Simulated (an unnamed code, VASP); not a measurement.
# BAs: VASP beside the unnamed code, part 2 of 2

One calculation is typed for both programs; each brings its own data sets. How far apart do they land? The cell is taken from a series of runs on this material, whose earlier steps may have relaxed, scaled, displaced or heated it; both programs get it as it stands.

VASP 6.6.1 and the unnamed code.

So far: Set-up; the unnamed code: zone-centre phonons, PBE, pair 1; VASP: zone-centre phonons, PBE, pair 1; Differences.

### Step 5. VASP: zone-centre phonons, PBE, pair 2

Level of this step: PBE; plane waves and PAW (B, As) (VASP).

Second derivatives magnify differences that forces hide, and they need a tight electronic threshold. The cell compared in this pair holds 27.18 Å³, against 26.96 Å³ for the pair before.

File INCAR:

```
SYSTEM = BAs
PREC = Accurate
ENCUT = 500
EDIFF = 1E-08
NELM = 120
ISMEAR = 0
SIGMA = 0.01
LREAL = .FALSE.
ALGO = Normal
GGA = PE
NBANDS = 10
LORBIT = 11
LWAVE = .FALSE.
LCHARG = .FALSE.
ISIF = 2
IBRION = 8
LASPH = .TRUE.
GGA_COMPAT = .FALSE.
EFERMI = MIDGAP
KPAR = 2
```

File POSCAR:

```
BAs
1.0
   -0.0367408650      2.3692649561      2.4213555466
    2.3692649561     -0.0367408650      2.4213555466
    2.3325240911      2.3325240911      0.0000000000
B As
1 1
Direct
    0.0013975475      0.0013975475      0.9986024525
    0.7486024525      0.7486024525      0.7513975475
```

File KPOINTS:

```
Automatic mesh
0
Gamma
12 12 12
0 0 0
```

PAW data sets: B and As (PBE family, release 64).

Launch:

```sh
$ mpirun -np 2 vasp_std
```

Numbers of over 12 decimals in the logs are rounded to 6 here.

Output:

```text
[... set-up lines as in an earlier step ...]
 entering main loop
       N       E                     dE             d eps       ncg     rms          rms(c)
DAV:   1     0.117112560777E+02    0.11711E+02   -0.37214E+03  5608   0.685E+02
DAV:   2    -0.114163870698E+02   -0.23128E+02   -0.22140E+02  7810   0.104E+02
DAV:   3    -0.120292657974E+02   -0.61288E+00   -0.61175E+00  6720   0.169E+01
DAV:   4    -0.120308932736E+02   -0.16275E-02   -0.16274E-02  6790   0.963E-01
[...]
DAV:  13    -0.113862539267E+02   -0.46441E-07   -0.73265E-08  7236   0.193E-03    0.947E-04
DAV:  14    -0.113862540283E+02   -0.10163E-06   -0.12392E-08  6048   0.834E-04    0.706E-05
DAV:  15    -0.113862540334E+02   -0.50852E-08   -0.34497E-10  3478   0.142E-04
   1 F= -.11386254E+02 E0= -.11386254E+02  d E =0.000000E+00
 Linear response reoptimize wavefunctions to high precision
DAV:   1    -0.113862540285E+02    0.48618E-08   -0.56926E-11  3994   0.552E-05
DAV:   2    -0.113862540285E+02    0.52296E-11   -0.18475E-12  3328   0.107E-05
 Linear response DOF=           4
 Linear response progress:
[...]
RMM:   8    -0.365523039655E-01    0.73257E-07   -0.21395E-09 31674   0.467E-05    0.244E-05
RMM:   9    -0.365523928578E-01   -0.88892E-07   -0.11824E-08 31116   0.425E-05    0.189E-06
RMM:  10    -0.365523887919E-01    0.40659E-08   -0.39512E-09 29896   0.137E-05    0.825E-07
 first order change of Fermi-energy  -0.65329E-05
 force on displaced ion       2 direction 1 : -16.884  -0.656   0.000
 Linear response progress:
  Degree of freedom:   4/  4
       N       E                     dE             d eps       ncg     rms          rms(c)
RMM:   1    -0.387006043559E-01   -0.38701E-01    0.35124E-02 13273   0.114E+00
RMM:   2    -0.368437652642E-01    0.18568E-02   -0.90540E-04  8879   0.212E-01    0.965E-02
RMM:   3    -0.367332063442E-01    0.11056E-03   -0.19289E-05  9491   0.297E-02    0.572E-02
RMM:   4    -0.367667795249E-01   -0.33573E-04   -0.23261E-05  9255   0.354E-02    0.385E-03
[...]
RMM:   9    -0.367603830701E-01   -0.61881E-07    0.30892E-09 10212   0.344E-05    0.634E-06
RMM:  10    -0.367603979015E-01   -0.14831E-07   -0.28890E-10 10103   0.185E-05    0.774E-07
RMM:  11    -0.367603984385E-01   -0.53701E-09   -0.53278E-09  8363   0.119E-05    0.226E-07
 first order change of Fermi-energy  -0.35675E+01
 force on displaced ion       2 direction 3 :  -0.000  -0.000 -16.875
 Linear response finished
```

Parts of OUTCAR (step 5):

```text
  Total        0.9346085      0.9346085      0.1173932      0.8274007      0.0000000      0.0000000
  in kB       55.0971228     55.0971228      6.9205756     48.7769993      0.0000000      0.0000000
  external PRESSURE =      39.0382737 kB  Pullay stress =       0.0000000 kB

 POSITION                                       TOTAL-FORCE (eV/Angst)
 -----------------------------------------------------------------------------------
      2.33252      2.33252      0.00677        -0.000000     -0.000000      0.007338
      3.49879      3.49879      3.62527         0.000000      0.000000     -0.007338
 -----------------------------------------------------------------------------------
    total drift:                                0.000000      0.000000     -0.000323

[... 1 part as in an earlier step ...]

[... 1 further part left out ...]
```

### Step 6. The unnamed code: zone-centre phonons, PBE, pair 2

The same cell, functional and mesh now go to the unnamed code, which takes its cutoff from its data sets.

The cell is taken from a series of runs on this material, whose earlier steps may have relaxed, scaled, displaced or heated it; both programs get it as it stands.

File input.yaml:

```yaml
crystal:
  lattice:
    - [-0.036740865, 2.3692649561, 2.4213555466]
    - [2.3692649561, -0.036740865, 2.4213555466]
    - [2.3325240911, 2.3325240911, 0.0]
  atoms:
    - { symbol: B, position: [0.0013975475, 0.0013975475, -0.0013975475] }
    - { symbol: As, position: [0.7486024525, 0.7486024525, 0.7513975475] }
kpoints:
  mp_grid: { grid: [12, 12, 12] }
hamiltonian:
  xc: pbe
  pseudopotentials: { kind: paw, paw: { folder: soft_1 } }
scf:
  occupations: { method: fixed }
output:
  eigenvalues: true
phonons:
  method: dfpt
```

Launch:

```sh
$ dft run input.yaml --threads 4 --pin off --max-ram 10240MiB --backend cpu --events-out ev --progress --plain --runs-dir out
```

Output:

```text
[...]
Crystal: 2 atoms, lattice volume = 27.178 Å³
Basis set: ecut = 420 eV, 533 PW (Γ), exchange–correlation on 48×48×48 points (8 copies of the dense FFT grid, shifted against one another)
Bands: 13, of which v1, the nominal top of the filled ones, is band 9 counted from 1 (8 counted from 0)
Symmetry: 4 space group operations
k-points: 476 of 1728 (irreducible under 2 space group operations, time reversal used)
[...]
k-point 1: bands = [... 5 lower, -4.5661, 9.8104, 10.4588, 10.4989, 14.0576, 14.0946, 14.4368, 16.2412]
  k-point 2: bands = [... 5 lower, -4.2171, 7.9248, 9.9731, 9.9992, 13.9150, 14.7103, 14.9913, 17.5393]
  k-point 475: bands = [... 5 lower, -0.6154, 2.0957, 6.5580, 7.0483, 12.0301, 12.7057, 22.0710, 22.2185]
[...]
ASR residual: 1.912e-4 → 0.000e0 eV/Å²; symmetrization residual: 3.856e-7 eV/Å²
  ASR residual per site (eV/Å²): 4.22e-5 1.91e-4
  Γ frequencies (cm⁻¹): 0.00 0.00 0.00 678.78 691.96 705.64
[...]
[key lines of the parts left out:]
SCF converged after 9 iterations
Free energy (F): -5012.087195 eV
Fermi energy:    10.959441 eV
```

Run time: 15 s. Hardware: 4 threads of Arm Neoverse V2, shared host; peak memory 0.75 GiB.

### Step 7. Comparison

What differs besides the data sets and the points named for the pairs above, as far as they apply: the data sets hold 18 valence electrons in the unnamed code (on its PAW soft_1 files) and 8 in VASP. Total energies have different zeros and are not compared.

The two programs side by side:

| quantity | unnamed code | VASP | difference |
| --- | --- | --- | --- |
| optical mode 1 (cm⁻¹) | 678.8 | 683.5 | -0.69 % |
| optical mode 2 (cm⁻¹) | 692.0 | 697.0 | -0.72 % |
| optical mode 3 (cm⁻¹) | 705.6 | 710.5 | -0.69 % |

Modes are paired by rising frequency, not by their patterns, so a pair may set unlike modes beside each other; they are those without the splitting of longitudinal modes.

### Step 8. Outcome

* r.m.s. difference of the optical zone-centre modes, each program's sorted by frequency (zone-centre phonons, PBE, pair 1): 4.9 cm⁻¹
* difference in optical mode 2 (zone-centre phonons, PBE, pair 1): -0.7 %
* r.m.s. difference of the optical zone-centre modes, each program's sorted by frequency (zone-centre phonons, PBE, pair 2): 4.9 cm⁻¹
* difference in optical mode 2 (zone-centre phonons, PBE, pair 2): -0.7 %

**Reading.** The r.m.s. difference of the optical zone-centre modes, each program's sorted by frequency is 4.9 cm⁻¹ (zone-centre phonons, PBE, pair 1). The data sets hold unlike numbers of valence electrons (18 in the unnamed code and 8 in VASP), so part of the differences may come from the potentials. Among the rows given in per cent, the largest difference of the zone-centre phonons, PBE, pair 1 pair is in optical mode 2, -0.7 %. Among the rows given in per cent, the largest difference of the zone-centre phonons, PBE, pair 2 pair is in optical mode 2, -0.7 %. How closely two codes agree says nothing of how well the functional describes the real material.

[Lines on the potential files, build, host, timing and source positions are cut from VASP's logs without a mark.]

[Logs are printed without paths, hosts, clocks, repeated set-up lines and the standing remarks that a program may print on its own settings, such as how far it seeks lower states.]

[Hosts, paths, dates, database ids (printed as entryN), source tags and the programs' standing remarks are cut or masked in the printed files.]

[VASP runs that did not converge can be left out without a line of their own.]
